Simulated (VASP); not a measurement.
Shape and ions are relaxed at each volume.

Input:

```cif
data_Cd2Se2
_chemical_formula_sum 'Cd2 Se2'
_space_group_name_H-M_alt 'P63mc'
_space_group_IT_number 186
_space_group_name_Hall 'P 6c -2c'
_cell_length_a 4.35661
_cell_length_b 4.35661
_cell_length_c 7.10982
_cell_angle_alpha 90.000
_cell_angle_beta 90.000
_cell_angle_gamma 120.000
loop_
_atom_site_label
_atom_site_type_symbol
_atom_site_symmetry_multiplicity
_atom_site_Wyckoff_symbol
_atom_site_fract_x
_atom_site_fract_y
_atom_site_fract_z
_atom_site_occupancy
Cd1 Cd 2 b 0.33333 0.66667 0.00007 1
Se1 Se 2 b 0.33333 0.66667 0.37593 1
```

All values below come from rev-vdW-DF2, VASP's PBE PAW potentials (set 64) (plane waves; VASP). Run with 520 eV cut-off, 6×6×3 Γ-centred mesh, Gaussian smearing of 0.050 eV, potentials Cd Se.

Problem. Give the energy at these volumes per atom, relative to the lowest: 27.47, 28.35, 29.23, 30.10, 30.98 Å³.

Solution. 17.4, 4.0, 0.0, 3.8, 14.1 meV/atom. A third-order Birch-Murnaghan fit gives B0 = 47.6 GPa and B0′ = 4.8.

Measured: bulk modulus 53.4 GPa (computed value off by -10.8 %), as given by Michael Grünwald et al., The Journal of Chemical Physics (2012), arXiv:1201.2992. The calculation is for a static lattice, while the measured bulk modulus holds thermal and zero-point effects, which are part of the difference.

The compound is CdSe in the wurtzite structure. It was relaxed first.
